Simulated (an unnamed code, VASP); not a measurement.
# MgO (Periclase) in two plane-wave programs

Wanted: the spread between two codes on one cell, functional and k mesh. The cell is taken from a series of runs on this material, whose earlier steps may have relaxed, scaled, displaced or heated it; both programs get it as it stands.

Main program and level: unnamed code; plane waves, with VASP 6.6.1 beside it; single point at PBE.

## 1. Starting point

Symmetry: Fm-3m, No. 225, cubic system. The conventional cell has a = 4.217 Å, b = 4.217 Å, c = 4.217 Å, α = 90.00°, β = 90.00°, γ = 90.00°. Nearest to Mg lie 6 O at 2.11 Å. Nearest to O lie 6 Mg at 2.11 Å. Farther neighbours and most contacts between anions are not listed.

## 2. The unnamed code: single point, PBE

The unnamed code runs on its default PAW (the set named soft_2) files.

With cell and atoms fixed, the geometry can't cause a difference; cores, projectors, grids and the points listed under the comparison can.

The input, input.yaml:

```yaml
crystal:
  lattice:
    - [0.0, 2.1085, 2.1085]
    - [2.1085, 0.0, 2.1085]
    - [2.1085, 2.1085, 0.0]
  atoms:
    - { symbol: Mg, position: [0.0, 0.0, 0.0] }
    - { symbol: O, position: [0.5, 0.5, 0.5] }
hamiltonian:
  xc: pbe
  pseudopotentials: { kind: paw }
kpoints:
  mp_grid: { grid: [6, 6, 6] }
  band_path:
    path:
      - [0.0, 0.0, 0.0]
      - [0.18182, 0.0, 0.18182]
      - [0.36364, 0.0, 0.36364]
      - [0.5, 0.0, 0.5]
      - [0.5, 0.09091, 0.59091]
      - [0.5, 0.18182, 0.68182]
      - [0.5, 0.25, 0.75]
      - [0.45455, 0.29545, 0.75]
      - [0.40909, 0.34091, 0.75]
      - [0.375, 0.375, 0.75]
      - [0.20455, 0.20455, 0.40909]
      - [0.06818, 0.06818, 0.13636]
      - [0.04545, 0.04545, 0.04545]
      - [0.22727, 0.22727, 0.22727]
      - [0.40909, 0.40909, 0.40909]
      - [0.51136, 0.47727, 0.51136]
      - [0.55682, 0.38636, 0.55682]
      - [0.60227, 0.29545, 0.60227]
      - [0.61364, 0.25, 0.63636]
      - [0.56818, 0.25, 0.68182]
      - [0.51136, 0.25, 0.73864]
      - [0.5, 0.29545, 0.70455]
      - [0.5, 0.38636, 0.61364]
      - [0.5, 0.47727, 0.52273]
      - [0.47727, 0.47727, 0.54545]
      - [0.43182, 0.43182, 0.63636]
      - [0.38636, 0.38636, 0.72727]
      - [0.60227, 0.20455, 0.60227]
      - [0.55682, 0.11364, 0.55682]
      - [0.5, 0.0, 0.5]
    npoints: 1
scf:
  occupations: { method: gaussian, width: 0.01 }
  n_extra_bands: 7
output:
  forces: true
  stress: true
  eigenvalues: true
```

Command:

```sh
dft run input.yaml --threads 2 --pin off --max-ram 4608MiB --backend cpu --events-out ev --progress --plain --runs-dir out
```

Numbers of over 12 decimals in the logs are rounded to 6 here.

What it wrote:

```text
scf.n_extra_bands = 7 over 8 filled bands (N_el = 16.0): the run solves 15 bands
Engine: dft, x86_64-unknown-linux-gnu
Pseudopotentials: kind: paw
Pseudopotential: Mg, paw, valence charge 10, recommended cutoff 420 eV (normal), Mg.paw
Pseudopotential: O, paw, valence charge 6, recommended cutoff 420 eV (normal), O.paw
Functional definition: PBE
  parameter kappa = 0.804
  parameter beta = 0.066725
  exchange = pbe_x(kappa = kappa, mu = beta*pi^2/3)
  correlation = pbe_c(beta = beta)
Crystal: 2 atoms, lattice volume = 18.748 Å³
Basis set: ecut = 420 eV, 339 PW (Γ), exchange–correlation on 40×40×40 points (8 copies of the dense FFT grid, shifted against one another)
Bands: 15, of which v1, the nominal top of the filled ones, is band 8 counted from 1 (7 counted from 0)
Symmetry: 48 space group operations
Space group: Fm-3m (ITA 225), of the structure as read, at distance tolerance 2.7e-5 Å
k-points: 16 of 216
Non-local potential: Mg, projectors of the file, l = 0: 3, l = 1: 2, l = 2: 1
Non-local potential: O, projectors of the file, l = 0: 2, l = 1: 2, l = 2: 1
PAW form: soft (Blöchl's): semilocal exchange-correlation on the pseudo side does not see the compensation charge
PAW one-centre angular grid: Mg, 110 points (default); XC on 64 Gauss nodes
PAW one-centre angular grid: O, 110 points (default); XC on 64 Gauss nodes
Initial density: superposition of atomic densities (neutral atoms: chi_scale 0, normalization atom), corrected by the library's trained network
Initial wavefunctions: pseudopotential atomic-orbital guess
Functional: x = pbe(κ = 0.804, μ = 0.219515), c = pbe(β = 0.066725)
SCF iter   1: F=—  HF=-2494.131623 eV  |F-HF|=—  |Δ(HF+E_count)|=         —  Δρ=6.39e-4  dr2=2.10e-5  ethr=1.77e-3  ⟨swp⟩=5.9  Hψ=1279  notcnv=0
preconditioner: auto → none  [insulator: Δε(μ)=4.708 eV  Ē_g=22.608 eV  σ=0.010 eV  W_gap=1.00  n_scr=8 (ndim 8)  ℏωp=24.3 eV  f_vac=0.000  D(μ)=0.00/eV (n_scr^D=0)  ε∞_Penn≈2.2]
SCF iter   2: F=—  HF=-2494.132364 eV  |F-HF|=—  |Δ(HF+E_count)|=   7.41e-4  Δρ=4.26e-4  dr2=1.62e-5  ethr=1.31e-7  ⟨swp⟩=2.9  Hψ=592  notcnv=0  defer=13
SCF iter   3: F=—  HF=-2494.132380 eV  |F-HF|=—  |Δ(HF+E_count)|=   1.57e-5  Δρ=2.60e-4  dr2=5.31e-6  ethr=1.01e-7  ⟨swp⟩=1.1  Hψ=213  notcnv=0  defer=13
SCF iter   4: F=—  HF=-2494.132400 eV  |F-HF|=—  |Δ(HF+E_count)|=   1.98e-5  Δρ=5.54e-5  dr2=3.17e-7  ethr=3.32e-8  ⟨swp⟩=2.1  Hψ=277  notcnv=0  defer=13
iter 5 did not close the SCF: its close was put off for the readings that it lacked (scf_convergence_deferred on its scf_iter line)
SCF iter   5: F=-2494.132400 eV  HF=-2494.132400 eV  |F-HF|=3.12e-8  |Δ(HF+E_count)|=   3.64e-8  Δρ=1.68e-5  dr2=3.27e-8  ethr=1.98e-9  ⟨swp⟩=2.4  Hψ=303  notcnv=0  defer=13
SCF iter   6: F=-2494.132400 eV  HF=-2494.132400 eV  |F-HF|=7.20e-9  |Δ(HF+E_count)|=   8.93e-9  Δρ=7.54e-6  dr2=7.25e-9  ethr=2.04e-10  ⟨swp⟩=4.2  Hψ=945  notcnv=0
SCF 1 converged in 6 iterations: F = -2494.132400 eV  dr2 = 7.25e-9
  greatest PAW one-centre occupation: 1.000 electrons in one spin orbital (limit 2), on the Mg atom at site 0 (counted from 0), in its partial waves of l = 0
NSCF: frozen V_eff on 30 k-points
SCF converged after 6 iterations
Free energy (F): -2494.132400 eV
Harris-Foulkes:  -2494.132400 eV  (|F-HF|=7.20e-9)
Internal energy: -2494.132400 eV  (E = F + TS)
E sigma→0 (E₀):  -2494.132400 eV
Fermi energy:    10.446434 eV
--- Per-component energies (eV) ---
  E_band       = -293.269173
  E_kinetic    = 255.750544
  E_local      = -1604.638839  (includes V_loc(G=0)·N_el)
  E_nonlocal   = 142.808558
  E_hartree    = 555.156843
  E_xc         = -105.259555
  E_vxc        = -134.889790  (∫ρ·V_xc dr)
  E_paw        = -450.095594  (= ΣΔE_a)
  E_vpaw       = -62.613864  (= ΣTr[D̂ρ^β])
  E_aug_tail   = 0.002521  (compensation charges beyond the density's cutoff)
  E_ewald      = -1287.856876
  E_smearing   = -0.000000  (= −TS)
  E_closure    = 0.000000  (closes the sum)
  Σ components = -2494.132400   (vs F -2494.132400, Δ=0.00e0)
--- Forces (eV/Å), atoms counted from 1 ---
  atom   1  Mg    -0.00000000     0.00000000     0.00000000
  atom   2  O      0.00000000    -0.00000000     0.00000000
  max |Σ_I F_I| component: 2.26e-29 eV/Å
--- Stress (GPa, compression-positive) ---
        4.084725       0.000000       0.000000
        0.000000       4.084725       0.000000
        0.000000      -0.000000       4.084725
  P = ⅓ Tr σ = 4.0847 GPa (40.847 kbar)
--- Band table (eV; the first three rows and the last of 16) ---
  k-point 0: bands = [... 4 lower, -9.1424, 8.0921, 8.0921, 8.0921, 12.8008, 23.8928, 23.8928, 23.8928, ... 3 higher]
  k-point 1: bands = [... 4 lower, -8.8526, 6.5895, 7.9194, 7.9194, 14.2223, 21.5565, 24.4590, 24.4590, ... 3 higher]
  k-point 2: bands = [... 4 lower, -8.2038, 4.4427, 7.5973, 7.5973, 15.7493, 20.3928, 24.6653, 24.6653, ... 3 higher]
  k-point 15: bands = [... 4 lower, -7.5676, 4.5747, 5.8768, 6.4356, 18.6454, 19.4832, 20.5486, 24.5655, ... 3 higher]
```

Elapsed: 0.56 s, on 2 threads of AMD EPYC 7R43 (Zen 3), shared host; peak memory 0.31 GiB.

The column dr2 measures how far the density is from self-consistency, as an energy; F and HF (Harris–Foulkes) agree once it is small.

## 3. VASP: single point, PBE

The same cell, functional, mesh and smearing now go to VASP, with its own data sets and cutoff.

Lines of VASP's logs that name or quote its potential files are left out.

The input, INCAR:

```
SYSTEM = MgO
PREC = Accurate
ENCUT = 690
EDIFF = 1E-06
NELM = 100
ISMEAR = 0
SIGMA = 0.01
LREAL = .FALSE.
ALGO = Normal
GGA = PE
NBANDS = 14
LORBIT = 11
LWAVE = .FALSE.
LCHARG = .FALSE.
KPAR = 2
ISIF = 2
```

The input, POSCAR:

```
MgO
1.0
    0.0000000000      2.1085000000      2.1085000000
    2.1085000000      0.0000000000      2.1085000000
    2.1085000000      2.1085000000      0.0000000000
Mg O
1 1
Direct
    0.0000000000      0.0000000000      0.0000000000
    0.5000000000      0.5000000000      0.5000000000
```

The input, KPOINTS:

```
Automatic mesh
0
Gamma
6 6 6
0 0 0
```

Potentials, in the order of the species: Mg_sv_GW and O_GW (PBE family, release 64).

Command:

```sh
mpirun -np 2 vasp_std
```

What it wrote:

```text
[banner, memory and clock lines left out]
running    2 mpi-ranks, on    1 nodes
 distrk:  each k-point on    1 cores,    2 groups
 distr:  one band on    1 cores,    1 groups

 POSCAR found type information on POSCAR MgO
 POSCAR found :  2 types and       2 ions
 LDA part: xc-table for (Slater+PW92), standard interpolation
 POSCAR, INCAR and KPOINTS ok, starting setup
 FFT: planning ... GRIDC
 FFT: planning ... GRID_SOFT
 FFT: planning ... GRID
 WAVECAR not read
 entering main loop
       N       E                     dE             d eps       ncg     rms          rms(c)
DAV:   1     0.146558742213E+03    0.14656E+03   -0.10516E+04   528   0.282E+03
DAV:   2    -0.195809709581E+02   -0.16614E+03   -0.14844E+03   650   0.739E+02
DAV:   3    -0.272869344552E+02   -0.77060E+01   -0.76762E+01   628   0.120E+02
DAV:   4    -0.274790527767E+02   -0.19212E+00   -0.19210E+00   480   0.213E+01
DAV:   5    -0.274883467642E+02   -0.92940E-02   -0.92939E-02   722   0.500E+00    0.189E+01
DAV:   6    -0.260793128776E+02    0.14090E+01   -0.24954E+00   714   0.341E+01    0.170E+01
DAV:   7    -0.260498554016E+02    0.29457E-01   -0.11245E-01   526   0.451E+00    0.113E+01
DAV:   8    -0.260353976577E+02    0.14458E-01   -0.50340E-02   566   0.547E+00    0.172E+00
DAV:   9    -0.260334105677E+02    0.19871E-02   -0.40667E-03   596   0.126E+00    0.490E-01
DAV:  10    -0.260335288282E+02   -0.11826E-03   -0.23643E-04   550   0.204E-01    0.189E-01
DAV:  11    -0.260335060886E+02    0.22740E-04   -0.41612E-05   690   0.144E-01    0.114E-02
DAV:  12    -0.260335065154E+02   -0.42676E-06   -0.27305E-06   532   0.349E-02
   1 F= -.26033507E+02 E0= -.26033507E+02  d E =0.000000E+00
```

Parts of OUTCAR (step 3):

```text
ion  position               nearest neighbor table
   1  0.000  0.000  0.000-   2 2.11   2 2.11   2 2.11   2 2.11   2 2.11   2 2.11
   2  0.500  0.500  0.500-   1 2.11   1 2.11   1 2.11   1 2.11   1 2.11   1 2.11

  LATTYP: Found a face centered cubic cell.
 ALAT       =     4.2170000000

 Subroutine GETGRP returns: Found 48 space group operations
 (whereof 48 operations were pure point group operations)

The static configuration has the point symmetry O_h .

 Found     16 irreducible k-points:

   k-points           NKPTS =     16   k-points in BZ     NKDIM =     16   number of bands    NBANDS=     14

   dimension x,y,z NGX =    28 NGY =   28 NGZ =   28
   dimension x,y,z NGXF=    56 NGYF=   56 NGZF=   56

   ENCUT  =  690.0 eV  50.71 Ry    7.12 a.u.   6.39  6.39  6.39*2*pi/ulx,y,z

   NELECT =      16.0000    total number of electrons

 k-points in reciprocal lattice and weights: Automatic mesh
   0.00000000  0.00000000  0.00000000       0.005
   0.16666667  0.00000000  0.00000000       0.037
   0.33333333  0.00000000  0.00000000       0.037
   0.50000000  0.00000000  0.00000000       0.019
   0.16666667  0.16666667  0.00000000       0.028
   0.33333333  0.16666667  0.00000000       0.111
   0.50000000  0.16666667  0.00000000       0.111
  -0.33333333  0.16666667  0.00000000       0.111
  -0.16666667  0.16666667  0.00000000       0.056
[...]
-0.33333333  0.33333333  0.16666667       0.111
  -0.33333333  0.50000000  0.16666667       0.056

 average (electrostatic) potential at core
       1 -65.5912       2 -69.0376

 E-fermi :   3.9683

 k-point     1 :       0.0000    0.0000    0.0000
  band No.  band energies     occupation
    ...
      4     -35.3098      2.00000
      5     -13.5059      2.00000
      6       3.7326      2.00000
      7       3.7326      2.00000
      8       3.7326      2.00000
      9       8.4306      0.00000
     10      19.5231      0.00000
     11      19.5231      0.00000
     12      19.5231      0.00000
     13      23.4111      0.00000
    ...

 k-point     2 :       0.1667    0.0000    0.0000
  band No.  band energies     occupation
    ...
      4     -35.3125      2.00000
      5     -13.2174      2.00000
      6       2.2276      2.00000
      7       3.5595      2.00000
      8       3.5595      2.00000
      9       9.8547      0.00000
     10      17.1920      0.00000
     11      20.0930      0.00000
     12      20.0930      0.00000
     13      23.9307      0.00000
    ...

 k-point     3 :       0.3333    0.0000    0.0000
  band No.  band energies     occupation
    ...
      4     -35.3168      2.00000
      5     -12.5713      2.00000
      6       0.0780      2.00000
      7       3.2360      2.00000
      8       3.2360      2.00000
      9      11.3830      0.00000
     10      16.0281      0.00000
     11      20.3064      0.00000
     12      20.3064      0.00000
     13      24.6064      0.00000
    ...

  Total        0.3683573      0.3683573      0.3683573      0.0000000      0.0000000      0.0000000
  in kB       31.4795916     31.4795916     31.4795916      0.0000000      0.0000000      0.0000000
  external PRESSURE =      31.4795916 kB  Pullay stress =       0.0000000 kB

  energy-cutoff  :      690.00
  volume of cell :       18.75
      direct lattice vectors                 reciprocal lattice vectors
     0.000000000  2.108500000  2.108500000    -0.237135404  0.237135404  0.237135404
     2.108500000  0.000000000  2.108500000     0.237135404 -0.237135404  0.237135404
     2.108500000  2.108500000  0.000000000     0.237135404  0.237135404 -0.237135404

 POSITION                                       TOTAL-FORCE (eV/Angst)
 -----------------------------------------------------------------------------------
      0.00000      0.00000      0.00000         0.000000     -0.000000     -0.000000
      2.10850      2.10850      2.10850        -0.000000      0.000000      0.000000
 -----------------------------------------------------------------------------------
    total drift:                                0.000000      0.000000      0.000000

  FREE ENERGIE OF THE ION-ELECTRON SYSTEM (eV)
  ---------------------------------------------------
  free  energy   TOTEN  =       -26.0335065154 eV

  energy  without entropy=      -26.0335065154  energy(sigma->0) =      -26.03350652

 total charge
# of ion       s       p       d       tot
------------------------------------------
    1        2.148   6.038   0.049   8.234
    2        1.510   3.509   0.000   5.019
--------------------------------------------------
tot          3.657   9.547   0.049  13.253

[... 3 further parts left out ...]
```

The run ends at a pressure of 3.15 GPa.

## 4. Side by side

Known differences besides the potentials themselves: the cutoff is 420 eV in the unnamed code and 690 eV in VASP; VASP leaves aspherical gradient terms in its spheres out (LASPH is not set), the unnamed code keeps them. Total energies have different zeros and are not compared.

Both answers:

| quantity | unnamed code | VASP | difference |
| --- | --- | --- | --- |
| pressure (GPa) | 4.08 | 3.15 | +0.94 |
| pressure without the unnamed code's Pulay correction (GPa) | 3.49 | 3.15 | +0.34 |
| gap on the k mesh (eV) | 4.709 | 4.698 | +0.011 |

A gap on the mesh is an upper bound, since the band edges may lie between its points. The unnamed code's pressure holds a Pulay correction of 0.59 GPa; VASP's holds none.

## 5. What the set-up changes

Further runs change the set-up of one program: the unnamed code's method, potentials or start, or VASP's data sets, cutoff or form of LDA. The table gives the unnamed code less VASP for each quantity, since a change that brings one quantity closer may part another.

| run | pressure (GPa) | gap on the k mesh (eV) | pressure without the unnamed code's Pulay correction (GPa) |
| --- | --- | --- | --- |
| as above | 0.94 | 0.011 | 0.34 |
| VASP with the data sets Mg and O_h and a cutoff of 1230 eV | 0.96 | 0.015 | 0.37 |

## 6. What came out

- difference in gap on the k mesh (single point, PBE): 0.011 eV
- difference in pressure (single point, PBE): 0.94 GPa

**Reading.** The difference in pressure is 0.94 GPa (single point, PBE), within the 1 GPa picked in this series as the mark of a large difference. Single point, PBE, VASP with the data sets Mg and O_h and a cutoff of 1230 eV: the difference in gap on the k mesh goes from 0.011 to 0.015 eV. Such differences can come from data sets, numerical settings and the points named under the comparisons, not from the functional's error against experiment.

[Lines on the potential files, build, host, timing and source positions are cut from VASP's logs without a mark.]

[Logs are printed without paths, hosts, clocks, repeated set-up lines and the standing remarks that a program may print on its own settings, such as how far it seeks lower states.]

[Hosts, paths, dates, database ids (printed as entryN), source tags and the programs' standing remarks are cut or masked in the printed files.]
